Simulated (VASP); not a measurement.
# ZnS: relaxation of the cell

ZnS, P6_3mc (no. 186), 4 atoms in the cell. PBEsol; PAW potentials Zn, S (PBE set).

## Input

INCAR.step1:
```
PREC = Accurate
ENCUT = 500
EDIFF = 1E-8
ISMEAR = 0
SIGMA = 0.02
LREAL = False
LASPH = True
ALGO = Normal
NELM = 120
LWAVE = False
LCHARG = False
GGA = PS
IBRION = 2
ISIF = 3
NSW = 60
EDIFFG = -0.005
KPAR = 4
```

INCAR.step2, as INCAR.step1 but for:
```
- IBRION = 2
- EDIFFG = -0.005
+ IBRION = 1
+ EDIFFG = -0.001
```

KPOINTS:
```
k-points
0
Gamma
  10 10 6
```

POSCAR.step1:
```
ZnS
1.0
    3.8110000000      0.0000000000      0.0000000000
   -1.9055000000      3.3004228138      0.0000000000
    0.0000000000      0.0000000000      6.2340000000
Zn S
2 2
Direct
    0.6666666667      0.3333333333      0.5000000000
    0.3333333333      0.6666666667      0.0000000000
    0.6666666667      0.3333333333      0.8850000000
    0.3333333333      0.6666666667      0.3850000000
```

Commands:
```
cat potpaw_PBE.64/Zn/POTCAR potpaw_PBE.64/S/POTCAR > POTCAR
cp INCAR.step1 INCAR
cp POSCAR.step1 POSCAR
mpirun -np 4 vasp_std > vasp.out
cp CONTCAR POSCAR
cp INCAR.step2 INCAR
mpirun -np 4 vasp_std > vasp.out
```

## Result

- Volume (A^3): 77.088
- Pressure left (GPa): 0.01
- Ionic steps: 11
- SCF steps in all: 114

Ionic steps (each pass sets up its plane waves anew for its first cell):

| Pass | Step | Energy (eV) | Largest force (eV/A) | Volume (A^3/atom) | Pressure (GPa) | SCF steps |
|---|---|---|---|---|---|---|
| 1 | 1 | -15.14163 | 0.3085 | 19.6027 | -1.11 | 16 |
| 1 | 2 | -15.16159 | 0.1204 | 19.2195 | 0.27 | 13 |
| 1 | 3 | -15.16169 | 0.1029 | 19.1910 | 0.37 | 9 |
| 1 | 4 | -15.16491 | 0.0448 | 19.2707 | 0.04 | 10 |
| 1 | 5 | -15.16599 | 0.0178 | 19.3537 | -0.30 | 10 |
| 1 | 6 | -15.16757 | 0.0002 | 19.2882 | -0.06 | 10 |
| 1 | 7 | -15.16758 | 0.0007 | 19.2900 | -0.06 | 6 |
| 1 | 8 | -15.16759 | 0.0018 | 19.2668 | 0.03 | 9 |
| 1 | 9 | -15.16759 | 0.0016 | 19.2723 | 0.01 | 8 |
| 2 | 10 | -15.16724 | 0.0016 | 19.2723 | -0.00 | 18 |
| 2 | 11 | -15.16724 | 0.0001 | 19.2719 | 0.01 | 5 |

The volume after each pass is 19.2723, 19.2719 A^3/atom.

VASP 6.6.1 took 96 s on 4 cores (Intel Xeon 6975P-C (Granite Rapids)), a shared host.
